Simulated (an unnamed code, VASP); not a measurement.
# SnSb (Stistaite): VASP beside the unnamed code, part 2 of 2

Wanted: the spread between two codes on one cell, functional and k mesh. The cell is taken from a series of runs on this material, whose earlier steps may have relaxed, scaled, displaced or heated it; both programs get it as it stands.

VASP 6.6.1 and the unnamed code.

So far: Set-up; VASP: relaxation of cell and atoms, PBEsol, spin-orbit coupling.

## Step 3: unnamed code: relaxation of cell and atoms, PBEsol, spin-orbit coupling

Level of this step: the unnamed code beside VASP: Kohn-Sham DFT, plane waves, PBEsol, spin-orbit coupling (unnamed code).

The unnamed code runs on its fully relativistic PAW (standard-fr) files.

The same cell, functional, mesh and smearing now go to the unnamed code, which takes its cutoff from its data sets.

Input file input.yaml:

```yaml
crystal:
  lattice:
    - [2.1511461737, 1.2419648225, 3.5157684749]
    - [-2.1511461737, 1.2419648225, 3.5157684749]
    - [0.0, -2.4839296449, 3.515768475]
  atoms:
    - { symbol: Sn, position: [0.0, 0.0, 0.0] }
    - { symbol: Sb, position: [0.5, 0.5, 0.5] }
kpoints:
  mp_grid: { grid: [12, 12, 12] }
hamiltonian:
  xc: pbesol
  pseudopotentials: { kind: paw_fr }
scf:
  occupations: { method: fermi_dirac, width: 0.15 }
output:
  forces: true
  stress: true
  eigenvalues: true
magnetization:
  noncollinear: true
  spin_orbit: true
relax:
  adjacent_minimum: "off"
  f_tol: 0.001
  max_steps: 60
  cell: { stress_tol: 0.01 }
```

Started as:

```
> dft run input.yaml --threads 8 --pin off --max-ram 14336MiB --backend cpu --events-out ev --progress --plain --runs-dir out
```

Numbers of over 12 decimals in the logs are rounded to 6 here.

Log:

```text
Engine: dft, aarch64-unknown-linux-gnu
Pseudopotentials: kind: paw_fr
Pseudopotential: Sn, paw_fr, valence charge 14, recommended cutoff 420 eV (normal), Sn.paw#standard-fr
Pseudopotential: Sb, paw_fr, valence charge 15, recommended cutoff 420 eV (normal), Sb.paw#standard-fr
Functional definition: PBEsol
  exchange = pbesol_x
  correlation = pbesol_c
non-collinear run that drives no moment, with spin-orbit: no starting moment large enough to seed its density (crystal.atoms[].spin), no starting occupations that ask for one, no magnetisation constraint and no magnetic field, so the semilocal B_xc is pinned to zero
Crystal: 2 atoms, lattice volume = 56.357 Å³
Basis set: ecut = 420 eV, 1067 PW (Γ), exchange–correlation on 60×60×60 points (8 copies of the dense FFT grid, shifted against one another)
Bands: 38, of which v1, the nominal top of the filled ones, is band 29 counted from 1 (28 counted from 0)
Symmetry: 12 space group operations + 12 with time reversal
Magnetic group: BNS 166.98 (UNI 1328), of the structure as read, at distance tolerance 3.8e-5 Å
k-points: 189 of 1728
Projection manifold: j_resolved (fully-relativistic pseudo-atomic orbitals)
Non-local potential: Sn, projectors of the file, l = 0: 2, l = 1: 4, l = 2: 4, l = 3: 4
Non-local potential: Sb, projectors of the file, l = 0: 2, l = 1: 4, l = 2: 4, l = 3: 4
PAW form: soft (Blöchl's): semilocal exchange-correlation on the pseudo side does not see the compensation charge
PAW frozen core: Sn, regenerated for the run's functional, and the local potential with it (the file was generated under x = pbe(κ = 0.804, μ = 0.219515), c = pbe(β = 0.066725))
PAW frozen core: Sb, regenerated for the run's functional, and the local potential with it (the file was generated under x = pbe(κ = 0.804, μ = 0.219515), c = pbe(β = 0.066725))
PAW one-centre angular grid: Sn, 590 points (default); XC on 64 Gauss nodes
PAW one-centre angular grid: Sb, 590 points (default); XC on 64 Gauss nodes
Initial density: superposition of atomic densities (chi_scale 0.1, normalization cell, long waves kept (reshape's long-wave potential 0.00 eV rms))
Initial wavefunctions: pseudopotential atomic-orbital guess
Functional: x = pbesol(κ = 0.804, μ = 0.123457), c = pbesol(β = 0.046)
SCF iter   1: F=—  HF=-12362.416354 eV  |F-HF|=—  |Δ(HF+E_count)|=         —  Δρ=1.37e-2  dr2=8.16e-2  dr2_m=0.00e0 (ungated)  ethr=3.10e-3  |M|=0.00e0 ∫|m|=0.00e0 μB  |m|>n=0.0e0 m-floor=0.0e0 τ_xc=0.0e0  β_m=0.30  ⟨swp⟩=9.7  Hψ=19658  notcnv=0  defer=2
preconditioner: auto → Kerker (q_TF=auto, 2.442 Å⁻¹)  [metal: Δε(μ)=0.028 eV  Ē_g=9.002 eV  σ=0.150 eV  W_gap=0.05  n_scr=14 (ndim 8)  ℏωp=14.8 eV  f_vac=0.000  D(μ)=0.98/eV (n_scr^D=0)]
spin=Noncollinear: Kerker preconditioning applied to the charge; magnetization (m_x, m_y, m_z) channels mix plain (no charge-response kernel on spin).
SCF iter   2: F=—  HF=-12362.408403 eV  |F-HF|=—  |Δ(HF+E_count)|=   7.95e-3  Δρ=1.08e-2  dr2=5.19e-2  dr2_m=0.00e0 (ungated)  ethr=2.81e-4  |M|=0.00e0 ∫|m|=0.00e0 μB  |m|>n=0.0e0 m-floor=0.0e0 τ_xc=0.0e0  β_m=0.65  ⟨swp⟩=1.1  Hψ=4363  notcnv=0  defer=4
SCF iter   3: F=—  HF=-12362.404984 eV  |F-HF|=—  |Δ(HF+E_count)|=   3.42e-3  Δρ=2.81e-3  dr2=3.21e-3  dr2_m=0.00e0 (ungated)  ethr=1.79e-4  |M|=0.00e0 ∫|m|=0.00e0 μB  |m|>n=0.0e0 m-floor=0.0e0 τ_xc=0.0e0  β_m=0.82  ⟨swp⟩=2.0  Hψ=6670  notcnv=0  defer=4
SCF iter   4: F=—  HF=-12362.403736 eV  |F-HF|=—  |Δ(HF+E_count)|=   1.25e-3  Δρ=8.84e-4  dr2=5.33e-4  dr2_m=0.00e0 (ungated)  ethr=1.11e-5  |M|=0.00e0 ∫|m|=0.00e0 μB  |m|>n=0.0e0 m-floor=0.0e0 τ_xc=0.0e0  β_m=0.84  ⟨swp⟩=2.0  Hψ=6257  notcnv=0  defer=4
SCF iter   5: F=—  HF=-12362.403788 eV  |F-HF|=—  |Δ(HF+E_count)|=   5.12e-5  Δρ=3.13e-4  dr2=1.01e-4  dr2_m=0.00e0 (ungated)  ethr=1.84e-6  |M|=0.00e0 ∫|m|=0.00e0 μB  |m|>n=0.0e0 m-floor=0.0e0 τ_xc=0.0e0  β_m=0.92  ⟨swp⟩=2.0  Hψ=5308  notcnv=0  defer=4
SCF iter   6: F=—  HF=-12362.403805 eV  |F-HF|=—  |Δ(HF+E_count)|=   1.69e-5  Δρ=9.59e-5  dr2=8.52e-6  dr2_m=0.00e0 (ungated)  ethr=3.49e-7  |M|=0.00e0 ∫|m|=0.00e0 μB  |m|>n=0.0e0 m-floor=0.0e0 τ_xc=0.0e0  β_m=0.91  ⟨swp⟩=2.0  Hψ=4001  notcnv=0  defer=4
SCF iter   7: F=—  HF=-12362.403805 eV  |F-HF|=—  |Δ(HF+E_count)|=   4.59e-7  Δρ=2.90e-5  dr2=4.50e-7  dr2_m=0.00e0 (ungated)  ethr=2.94e-8  |M|=0.00e0 ∫|m|=0.00e0 μB  |m|>n=0.0e0 m-floor=0.0e0 τ_xc=0.0e0  β_m=0.95  ⟨swp⟩=2.1  Hψ=6262  notcnv=0  defer=22
SCF iter   8: F=-12362.403805 eV  HF=-12362.403805 eV  |F-HF|=5.76e-8  |Δ(HF+E_count)|=   4.82e-8  Δρ=1.20e-5  dr2=5.94e-8  dr2_m=0.00e0 (ungated)  ethr=3.45e-10  |M|=0.00e0 ∫|m|=0.00e0 μB  |m|>n=0.0e0 m-floor=0.0e0 τ_xc=0.0e0  ⟨swp⟩=7.9  Hψ=15230  notcnv=0
SCF 1 converged in 8 iterations: F = -12362.403805 eV  dr2 = 5.94e-8
[...]
Crystal: 2 atoms, lattice volume = 56.594 Å³
Projection manifold: j_resolved (fully-relativistic pseudo-atomic orbitals)
iter 1 solved again at ethr=1.41e-8 eV; its pass at ethr=3.10e-3 eV (dr2=4.08e-6 eV) is discarded
[...]
iter 1 solved again at ethr=1.06e-6 eV; its pass at ethr=3.10e-3 eV (dr2=3.07e-4 eV) is discarded
SCF iter   1: F=—  HF=-12362.403988 eV  |F-HF|=—  |Δ(HF+E_count)|=         —  Δρ=1.08e-5  dr2=5.88e-8  dr2_m=0.00e0 (ungated)  ethr=1.06e-6  |M|=0.00e0 ∫|m|=0.00e0 μB  |m|>n=0.0e0 m-floor=0.0e0 τ_xc=0.0e0  β_m=0.30  ⟨swp⟩=3.0  Hψ=27951  notcnv=0
eigensolver tolerance schedule: the retry pair's looser diagonalisation over-reported the residual by 5220.03 of it (diagonalisation noise at an unbounded share of the residual, at the tolerance the schedule requests for it); recorded, not acted on — ethr = c·dr2/N_el stays at c = 1.0e-1
spin=Noncollinear: Kerker preconditioning applied to the charge; magnetization (m_x, m_y, m_z) channels mix plain (no charge-response kernel on spin).
SCF iter   2: F=—  HF=-12362.403987 eV  |F-HF|=—  |Δ(HF+E_count)|=   4.59e-7  Δρ=7.12e-6  dr2=4.31e-8  dr2_m=0.00e0 (ungated)  ethr=2.03e-10  |M|=0.00e0 ∫|m|=0.00e0 μB  |m|>n=0.0e0 m-floor=0.0e0 τ_xc=0.0e0  β_m=0.45  ⟨swp⟩=3.0  Hψ=7452  notcnv=0
SCF iter   3: F=—  HF=-12362.403987 eV  |F-HF|=—  |Δ(HF+E_count)|=   2.61e-9  Δρ=5.28e-6  dr2=2.57e-8  dr2_m=0.00e0 (ungated)  ethr=1.49e-10  |M|=0.00e0 ∫|m|=0.00e0 μB  |m|>n=0.0e0 m-floor=0.0e0 τ_xc=0.0e0  β_m=0.72  ⟨swp⟩=1.0  Hψ=3591  notcnv=0
SCF iter   4: F=—  HF=-12362.403987 eV  |F-HF|=—  |Δ(HF+E_count)|=   3.13e-9  Δρ=1.87e-6  dr2=2.93e-9  dr2_m=0.00e0 (ungated)  ethr=8.88e-11  |M|=0.00e0 ∫|m|=0.00e0 μB  |m|>n=0.0e0 m-floor=0.0e0 τ_xc=0.0e0  β_m=0.78  ⟨swp⟩=2.1  Hψ=4231  notcnv=0
SCF iter   5: F=—  HF=-12362.403987 eV  |F-HF|=—  |Δ(HF+E_count)|=  6.80e-10  Δρ=7.24e-7  dr2=1.90e-10  dr2_m=0.00e0 (ungated)  ethr=1.01e-11  |M|=0.00e0 ∫|m|=0.00e0 μB  |m|>n=0.0e0 m-floor=0.0e0 τ_xc=0.0e0  β_m=0.77  ⟨swp⟩=2.0  Hψ=4453  notcnv=0
SCF iter   6: F=—  HF=-12362.403987 eV  |F-HF|=—  |Δ(HF+E_count)|=  7.28e-12  Δρ=4.72e-7  dr2=7.70e-11  dr2_m=0.00e0 (ungated)  ethr=6.53e-13 (applied; sched 1.00e-12)  |M|=0.00e0 ∫|m|=0.00e0 μB  |m|>n=0.0e0 m-floor=0.0e0 τ_xc=0.0e0  β_m=0.86  ⟨swp⟩=1.8  Hψ=5005  notcnv=0
SCF iter   7: F=—  HF=-12362.403987 eV  |F-HF|=—  |Δ(HF+E_count)|=  4.91e-11  Δρ=1.61e-7  dr2=9.23e-12  dr2_m=0.00e0 (ungated)  ethr=2.65e-13 (applied; sched 1.00e-12)  |M|=0.00e0 ∫|m|=0.00e0 μB  |m|>n=0.0e0 m-floor=0.0e0 τ_xc=0.0e0  β_m=0.78  ⟨swp⟩=2.0  Hψ=4552  notcnv=0
SCF iter   8: F=—  HF=-12362.403987 eV  |F-HF|=—  |Δ(HF+E_count)|=  1.82e-12  Δρ=5.33e-8  dr2=9.51e-13  dr2_m=0.00e0 (ungated)  ethr=3.18e-14 (applied; sched 1.00e-12)  |M|=0.00e0 ∫|m|=0.00e0 μB  |m|>n=0.0e0 m-floor=0.0e0 τ_xc=0.0e0  β_m=0.89  ⟨swp⟩=2.0  Hψ=5044  notcnv=0
SCF iter   9: F=-12362.403987 eV  HF=-12362.403987 eV  |F-HF|=1.82e-12  |Δ(HF+E_count)|=  1.82e-12  Δρ=2.48e-9  dr2=2.02e-15  dr2_m=0.00e0 (ungated)  ethr=1.00e-12  |M|=0.00e0 ∫|m|=0.00e0 μB  |m|>n=0.0e0 m-floor=0.0e0 τ_xc=0.0e0  ⟨swp⟩=5.0  Hψ=12213  notcnv=0
SCF 4 converged in 9 iterations: F = -12362.403987 eV  dr2 = 2.02e-15
relax step   4: F+E_penalty+E_count = -12362.40398715 eV  Δ(F+E_penalty+E_count) = -5.736e-5 eV  max|allowed force component| = 1.689e-29 eV/Å  Δτ_max = 0.0000 Å  P = -0.002 GPa  Ω = 56.594 Å³  stress off target by 6.66e-3 GPa  SCF on the basis re-selected at this cell (its energy is not comparable with the rows above)  (9 SCF iters)
basis re-selected at this cell: Δ(F+E_penalty+E_count) = -5.736e-5 eV, ΔP = -0.000 GPa vs the last step (what re-selecting the basis moved, of the pressure what is left beyond the Pulay correction that the steps carried, after the strain that the cell walked since its last selection, with what the two solves' SCF thresholds leave and, on support functions, any second-order correction that the steps lacked; it is no m [...]
SCF converged after 9 iterations
Magnetization: |M| = 0.0000 μB,  M = (+0.0000, +0.0000, +0.0000) μB
Absolute magnetization: 0.0000 μB (∫|m|)
  site 0: m = (+0.0000, +0.0000, +0.0000) μB, |m| = 0.0000 μB  (R = 1.26 Å)
  site 1: m = (+0.0000, +0.0000, +0.0000) μB, |m| = 0.0000 μB  (R = 1.26 Å)
Free energy (F): -12362.403987 eV
Harris-Foulkes:  -12362.403987 eV  (|F-HF|=1.82e-12)
Internal energy: -12362.330660 eV  (E = F + TS)
E sigma→0 (E₀):  -12362.367324 eV
Entropy (-TS):   -0.073327 eV (-36.663 meV/atom)
Fermi energy:    10.182211 eV
--- Per-component energies (eV) ---
  E_band       = -248.944434
  E_kinetic    = 395.154552
  E_local      = -2433.834345  (includes V_loc(G=0)·N_el)
  E_nonlocal   = 334.516366
  E_hartree    = 1249.340158
  E_xc         = -517.481318
  E_vxc        = -194.144845  (∫ρ·V_xc dr)
  E_paw        = -8569.681577  (= ΣΔE_a)
  E_vpaw       = -849.316478  (= ΣTr[D̂ρ^β])
  E_aug_tail   = -0.000002  (compensation charges beyond the density's cutoff)
  E_ewald      = -2820.967935
  E_core_change = 0.623441  (= ΣΔE_core)
  E_smearing   = -0.073327  (= −TS)
  E_closure    = 0.000000  (closes the sum)
  Σ components = -12362.403987   (vs F -12362.403987, Δ=0.00e0)
--- Forces (eV/Å), atoms counted from 1 ---
  atom   1  Sn    -0.00000000     0.00000000    -0.00000000
  atom   2  Sb     0.00000000     0.00000000     0.00000000
  max |Σ_I F_I| component: 3.35e-29 eV/Å
--- Stress (GPa, compression-positive) ---
        0.000586      -0.000000       0.000000
       -0.000000       0.000586      -0.000000
        0.000000      -0.000000      -0.006663
  P = ⅓ Tr σ = -0.0018 GPa (-0.018 kbar)
--- Band table (eV; the first three rows and the last of 189) ---
  k-point 0: bands = [... 25 lower, 8.8543, 9.6263, 9.6263, 9.6288, 9.6288, 14.2157, 14.2157, 15.0518, ... 5 higher]
  k-point 1: bands = [... 25 lower, 9.0178, 9.6338, 9.6338, 10.0035, 10.0035, 13.8855, 13.8855, 14.6059, ... 5 higher]
  k-point 2: bands = [... 25 lower, 9.1201, 9.6645, 9.6645, 10.5894, 10.5894, 13.1653, 13.1653, 13.7464, ... 5 higher]
  k-point 188: bands = [... 25 lower, 9.7302, 10.2206, 10.2206, 10.8238, 10.8238, 11.2486, 11.2486, 11.4764, ... 5 higher]
--- Relaxed structure (3 steps of the walk, 3 accepted, 1 SCFs on fresh bases) ---
  F+E_penalty+E_count = -12362.40398715 eV   max|allowed force component| = 1.689e-29 eV/Å   (the final SCF, on the basis selected at the relaxed cell)
  cell:  # Å, volume = 56.5936 Å³
    - [2.154539, 1.243924, 3.519395]
    - [-2.154539, 1.243924, 3.519395]
    - [0, -2.487848, 3.519395]
  atoms:
    - { symbol: Sn, position: [0, 0, 0] }
    - { symbol: Sb, position: [0.500000, 0.500000, 0.5] }
```

Run time: 34 s. Hardware: 8 threads of Arm Neoverse V2, shared host; peak memory 1.1 GiB.

## Step 4: Side by side

Known differences besides the potentials themselves: spin-orbit coupling enters by fully relativistic files in the unnamed code and inside the spheres in VASP; the data sets hold 29 valence electrons in the unnamed code (on its fully relativistic PAW (standard-fr) files) and 19 in VASP; the cutoff is 420 eV in the unnamed code and 500 eV in VASP; the unnamed code makes its cores anew for this functional, VASP keeps those of its PBE data sets; the unnamed code adds a Pulay correction to the stress that steers its cell, VASP none. Total energies have different zeros and are not compared.

Compared:

| quantity | unnamed code | VASP | difference |
| --- | --- | --- | --- |
| volume (Å³) | 56.59 | 56.66 | -0.11 % |
| edge a after relaxation, in the typed setting (Å) | 4.310 | 4.312 | -0.05 % |

## Step 5: Results

| Property | Result |
| --- | --- |
| difference in volume (relaxation of cell and atoms, PBEsol, spin-orbit coupling) | -0.11 % |

The difference in volume is -0.11 % (relaxation of cell and atoms, PBEsol, spin-orbit coupling), within the 1.2 % picked in this series as the mark of a large difference, as far as the stopping tolerances let one tell. The data sets hold unlike numbers of valence electrons (29 in the unnamed code and 19 in VASP), so part of the differences may come from the potentials. Such differences can come from data sets, numerical settings and the points named under the comparisons, not from the functional's error against experiment.

[Lines on the potential files, build, host, timing and source positions are cut from VASP's logs without a mark.]

[Logs are printed without paths, hosts, clocks, repeated set-up lines and the standing remarks that a program may print on its own settings, such as how far it seeks lower states.]

[Hosts, paths, dates, database ids (printed as entryN), source tags and the programs' standing remarks are cut or masked in the printed files.]

[VASP runs that did not converge can be left out without a line of their own.]
